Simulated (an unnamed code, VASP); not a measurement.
# ZnF2 (P4_2/mnm): VASP beside the unnamed code

Aim: how closely do two programs agree when they are given the same cell, functional and k mesh? The cell is taken from a series of runs on this material, whose earlier steps may have relaxed, scaled, displaced or heated it; both programs get it as it stands.

Program: the unnamed code. Level of theory: plane waves, with VASP 6.6.1 beside it; PBEsol. Results are calculated unless marked as measured.

## 1. The starting structure

The structure is tetragonal, space group P4_2/mnm (No. 136). The conventional cell has a = 4.703 Å, b = 4.703 Å, c = 3.133 Å, α = 90.00°, β = 90.00°, γ = 90.00°. Nearest to Zn lie 6 F at 2.02 to 2.04 Å. Nearest to F lie 3 Zn at 2.02 to 2.04 Å. Farther neighbours and most contacts between anions are not listed.

Coordinates:

```xyz
6
Lattice="4.7029 0.0000 0.0000 0.0000 4.7029 0.0000 0.0000 0.0000 3.1329" Properties=species:S:1:pos:R:3 pbc="T T T"
Zn    2.3515    2.3515    1.5664
Zn    0.0000    0.0000    0.0000
F     3.2773    3.2773    0.0000
F     3.7771    0.9258    1.5664
F     1.4256    1.4256    0.0000
F     0.9258    3.7771    1.5664
```

## 2. VASP: relaxation of cell and atoms, PBEsol

The relaxed volume is the usual yardstick between codes: in a stiff, nearly cubic crystal its relative difference is about their pressure difference at one cell divided by the bulk modulus.

Lines of VASP's logs that name or quote its potential files are left out.

File INCAR:

```
SYSTEM = ZnF2
PREC = Accurate
ENCUT = 600
EDIFF = 1E-07
NELM = 120
ISMEAR = 0
SIGMA = 0.01
LREAL = .FALSE.
ALGO = Normal
GGA = PS
NBANDS = 32
LORBIT = 11
LWAVE = .FALSE.
LCHARG = .FALSE.
ISIF = 3
IBRION = 2
NSW = 80
EDIFFG = -0.005
LASPH = .TRUE.
GGA_COMPAT = .FALSE.
NELMIN = 4
EFERMI = MIDGAP
KPAR = 2
```

File POSCAR:

```
ZnF2
1.0
    4.7029440000      0.0000000000      0.0000000000
    0.0000000000      4.7029440000      0.0000000000
    0.0000000000      0.0000000000      3.1328900000
Zn F
2 4
Direct
    0.5000000000      0.5000000000      0.5000000000
    0.0000000000      0.0000000000      0.0000000000
    0.6968615829      0.6968615829      0.0000000000
    0.8031384171      0.1968615829      0.5000000000
    0.3031384171      0.3031384171      0.0000000000
    0.1968615829      0.8031384171      0.5000000000
```

File KPOINTS:

```
Automatic mesh
0
Gamma
6 6 9
0 0 0
```

PAW data sets: Zn and F (PBE family, release 64).

Started as:

```bash
$ mpirun -np 2 vasp_std
```

Numbers of over 12 decimals in the logs are rounded to 6 here.

The log of the run:

```text
[banner, memory and clock lines left out]
running    2 mpi-ranks, on    1 nodes
 distrk:  each k-point on    1 cores,    2 groups
 distr:  one band on    1 cores,    1 groups

 POSCAR found type information on POSCAR ZnF
 POSCAR found :  2 types and       6 ions
|                                                                             |
|               ----> ADVICE to this user running VASP <----                  |
|                                                                             |
|     You enforced a specific xc type in the INCAR file but a different       |
|     [... a line on the potential file left out ...]
|     I HOPE YOU KNOW WHAT YOU ARE DOING!                                     |
|                                                                             |

 LDA part: xc-table for (Slater+PW92), standard interpolation
 POSCAR, INCAR and KPOINTS ok, starting setup
 FFT: planning ... GRIDC
 FFT: planning ... GRID_SOFT
 FFT: planning ... GRID
 WAVECAR not read
 entering main loop
       N       E                     dE             d eps       ncg     rms          rms(c)
DAV:   1     0.625746632720E+03    0.62575E+03   -0.30042E+04  3256   0.246E+03
DAV:   2     0.419671549634E+02   -0.58378E+03   -0.55589E+03  3576   0.567E+02
DAV:   3    -0.254908726917E+02   -0.67458E+02   -0.67031E+02  3728   0.197E+02
DAV:   4    -0.269568170657E+02   -0.14659E+01   -0.14647E+01  3632   0.310E+01
DAV:   5    -0.269696099184E+02   -0.12793E-01   -0.12791E-01  3720   0.284E+00    0.133E+01
DAV:   6    -0.246663309841E+02    0.23033E+01   -0.60962E+00  5104   0.446E+01    0.849E+00
DAV:   7    -0.247547497135E+02   -0.88419E-01   -0.19254E+00  3256   0.969E+00    0.521E+00
DAV:   8    -0.247730904689E+02   -0.18341E-01   -0.63370E-01  5136   0.172E+01    0.179E+00
DAV:   9    -0.247126079810E+02    0.60482E-01   -0.22708E-01  5392   0.156E+01    0.200E-01
DAV:  10    -0.247175428185E+02   -0.49348E-02   -0.48123E-02  3408   0.174E+00    0.222E-01
DAV:  11    -0.247169512110E+02    0.59161E-03   -0.20829E-03  4960   0.113E+00    0.867E-02
DAV:  12    -0.247169980990E+02   -0.46888E-04   -0.10952E-03  3576   0.272E-01    0.286E-02
DAV:  13    -0.247169827707E+02    0.15328E-04   -0.45475E-05  4336   0.175E-01    0.133E-02
DAV:  14    -0.247169824013E+02    0.36943E-06   -0.20625E-05  4744   0.505E-02    0.510E-03
DAV:  15    -0.247169823291E+02    0.72159E-07   -0.11814E-06  3672   0.126E-02    0.459E-03
DAV:  16    -0.247169820359E+02    0.29323E-06   -0.20191E-06  4936   0.161E-02    0.131E-03
DAV:  17    -0.247169820161E+02    0.19765E-07   -0.15577E-07  2000   0.524E-03
   1 F= -.24716982E+02 E0= -.24716982E+02  d E =-.247170E+02
[...]
2 F= -.24718585E+02 E0= -.24718585E+02  d E =-.160334E-02
[...]
3 F= -.24718630E+02 E0= -.24718630E+02  d E =-.164820E-02
[...]
4 F= -.24718630E+02 E0= -.24718630E+02  d E =-.164763E-02
[...]
5 F= -.24718763E+02 E0= -.24718763E+02  d E =-.133350E-03
 trial-energy change:   -0.000133  1 .order   -0.000132   -0.000164   -0.000101
 step:   2.2583(harm=  2.5350)  dis= 0.00206  next Energy=   -24.718833 (dE=-0.203E-03)
 bond charge predicted
       N       E                     dE             d eps       ncg     rms          rms(c)
DAV:   1    -0.247186772322E+02    0.85767E-04   -0.92606E-02  3200   0.228E+00    0.116E-01
DAV:   2    -0.247189103780E+02   -0.23315E-03   -0.38275E-03  3856   0.483E-01    0.608E-02
DAV:   3    -0.247188563820E+02    0.53996E-04   -0.38677E-05  4936   0.903E-02    0.291E-02
DAV:   4    -0.247188429249E+02    0.13457E-04   -0.28164E-05  4928   0.720E-02    0.369E-03
DAV:   5    -0.247188436778E+02   -0.75291E-06   -0.94214E-06  3336   0.312E-02    0.230E-03
DAV:   6    -0.247188436810E+02   -0.31787E-08   -0.28334E-07  3064   0.981E-03
   6 F= -.24718844E+02 E0= -.24718844E+02  d E =-.214030E-03
 curvature:  -1.28 expect dE=-0.564E-05 dE for cont linesearch -0.257E-05
 trial: gam=-0.06072 g(F)=  0.775E-06 g(S)=  0.364E-05 ort = 0.188E-04 (trialstep = 0.123E+01)
 search vector abs. value=  0.278E-05
 reached required accuracy - stopping structural energy minimisation
```

Hardware: 2 MPI ranks of Intel Xeon 6975P-C (Granite Rapids), shared host.

From OUTCAR (step 2):

```text
ion  position               nearest neighbor table
   1  0.500  0.500  0.500-   4 2.02   6 2.02   5 2.04   3 2.04   3 2.04   5 2.04
   2  0.000  0.000  0.000-   3 2.02   5 2.02   4 2.04   6 2.04   4 2.04   6 2.04
   3  0.697  0.697  0.000-   2 2.02   1 2.04   1 2.04
   4  0.803  0.197  0.500-   1 2.02   2 2.04   2 2.04
   5  0.303  0.303  0.000-   2 2.02   1 2.04   1 2.04
   6  0.197  0.803  0.500-   1 2.02   2 2.04   2 2.04

  LATTYP: Found a simple tetragonal cell.
 ALAT       =     4.7029440000
 C/A-ratio  =     0.6661550722

 Subroutine GETGRP returns: Found 16 space group operations
 (whereof  8 operations were pure point group operations)

The static configuration has the point symmetry D_2h.
 The point group associated with its full space group is D_4h.

 Found     50 irreducible k-points:

   k-points           NKPTS =     50   k-points in BZ     NKDIM =     50   number of bands    NBANDS=     32

   dimension x,y,z NGX =    40 NGY =   40 NGZ =   28
   dimension x,y,z NGXF=    80 NGYF=   80 NGZF=   56

   ENCUT  =  600.0 eV  44.10 Ry    6.64 a.u.   9.39  9.39  6.26*2*pi/ulx,y,z

   NELECT =      52.0000    total number of electrons

 k-points in reciprocal lattice and weights: Automatic mesh
   0.00000000  0.00000000  0.00000000       0.003
   0.16666667  0.00000000  0.00000000       0.012
   0.33333333  0.00000000  0.00000000       0.012
   0.50000000  0.00000000  0.00000000       0.006
   0.16666667  0.16666667  0.00000000       0.012
   0.33333333  0.16666667  0.00000000       0.025
   0.50000000  0.16666667  0.00000000       0.012
   0.33333333  0.33333333  0.00000000       0.012
   0.50000000  0.33333333  0.00000000       0.012
[...]
0.50000000  0.33333333  0.44444444       0.025
   0.50000000  0.50000000  0.44444444       0.006

 average (electrostatic) potential at core
       1 -36.6886       2 -36.6886       3 -78.6315       4 -78.6315       5 -78.6315
       6 -78.6315

 E-fermi :   0.3462

 k-point     1 :       0.0000    0.0000    0.0000
  band No.  band energies     occupation
    ...
     22      -2.8331      2.00000
     23      -2.4728      2.00000
     24      -1.6484      2.00000
     25      -1.6484      2.00000
     26      -1.3303      2.00000
     27       2.0227      0.00000
     28       7.8741      0.00000
     29       8.1342      0.00000
     30       8.1342      0.00000
     31      11.9605      0.00000
    ...

 k-point     2 :       0.1667    0.0000    0.0000
  band No.  band energies     occupation
    ...
     22      -2.7047      2.00000
     23      -2.5351      2.00000
     24      -1.6752      2.00000
     25      -1.6639      2.00000
     26      -1.3875      2.00000
     27       2.4249      0.00000
     28       7.0352      0.00000
     29       8.2886      0.00000
     30       8.7170      0.00000
     31      11.7019      0.00000
    ...

 k-point     3 :       0.3333    0.0000    0.0000
  band No.  band energies     occupation
    ...
     22      -2.7011      2.00000
     23      -2.3712      2.00000
     24      -1.7217      2.00000
     25      -1.7011      2.00000
     26      -1.6016      2.00000
     27       3.4093      0.00000
     28       5.8902      0.00000
     29       8.6844      0.00000
     30       9.0887      0.00000
     31      11.3727      0.00000
    ...

  Total        0.0150368      0.0150368     -0.0005923      0.0000000      0.0000000      0.0000000
  in kB        0.3448024      0.3448024     -0.0135824      0.0000000      0.0000000      0.0000000
  external PRESSURE =       0.2253408 kB  Pullay stress =       0.0000000 kB

  energy-cutoff  :      600.00
  volume of cell :       69.87
      direct lattice vectors                 reciprocal lattice vectors
     4.718423932  0.000000000  0.000000000     0.211935175  0.000000000  0.000000000
    -0.000000000  4.718423932  0.000000000     0.000000000  0.211935175  0.000000000
     0.000000000  0.000000000  3.138349167     0.000000000  0.000000000  0.318638860

 POSITION                                       TOTAL-FORCE (eV/Angst)
 -----------------------------------------------------------------------------------
      2.35921      2.35921      1.56917        -0.000000      0.000000      0.000000
      0.00000      0.00000      0.00000        -0.000000      0.000000      0.000000
      3.28544      3.28544      0.00000        -0.001417     -0.001417     -0.000000
      3.79219      0.92623      1.56917         0.001417     -0.001417     -0.000000
      1.43298      1.43298      0.00000         0.001417      0.001417      0.000000
      0.92623      3.79219      1.56917        -0.001417      0.001417      0.000000
 -----------------------------------------------------------------------------------
    total drift:                                0.000000     -0.000000      0.000000

  FREE ENERGIE OF THE ION-ELECTRON SYSTEM (eV)
  ---------------------------------------------------
  free  energy   TOTEN  =       -24.7188436810 eV

  energy  without entropy=      -24.7188436810  energy(sigma->0) =      -24.71884368

 reached required accuracy - stopping structural energy minimisation

 total charge
# of ion       s       p       d       tot
------------------------------------------
    1        0.339   0.360   9.945  10.645
    2        0.339   0.360   9.945  10.645
    3        1.728   4.349   0.000   6.077
    4        1.728   4.349   0.000   6.077
    5        1.728   4.349   0.000   6.077
    6        1.728   4.349   0.000   6.077
--------------------------------------------------
tot          7.591  18.115  19.891  45.597

[... 3 further parts left out ...]
```

CONTCAR:

```
ZnF2
   1.00000000000000
     4.7184239322584887    0.0000000000000000    0.0000000000000000
    -0.0000000000000000    4.7184239322584887    0.0000000000000000
     0.0000000000000000    0.0000000000000000    3.1383491674954804
  Zn              F
     2     4
Direct
     0.5000000000000000    0.5000000000000000    0.5000000000000000
     0.0000000000000000    0.0000000000000000    0.0000000000000000
     0.6963012502992242    0.6963012502992242    0.0000000000000000
     0.8036987497007758    0.1963012502992242    0.5000000000000000
     0.3036987497007758    0.3036987497007758    0.0000000000000000
     0.1963012502992242    0.8036987497007758    0.5000000000000000
```

[end of part 1 of 2]

[Lines on the potential files, build, host, timing and source positions are cut from VASP's logs without a mark.]

[Logs are printed without paths, hosts, clocks, repeated set-up lines and the standing remarks that a program may print on its own settings, such as how far it seeks lower states.]

[Hosts, paths, dates, database ids (printed as entryN), source tags and the programs' standing remarks are cut or masked in the printed files.]

[VASP runs that did not converge can be left out without a line of their own.]
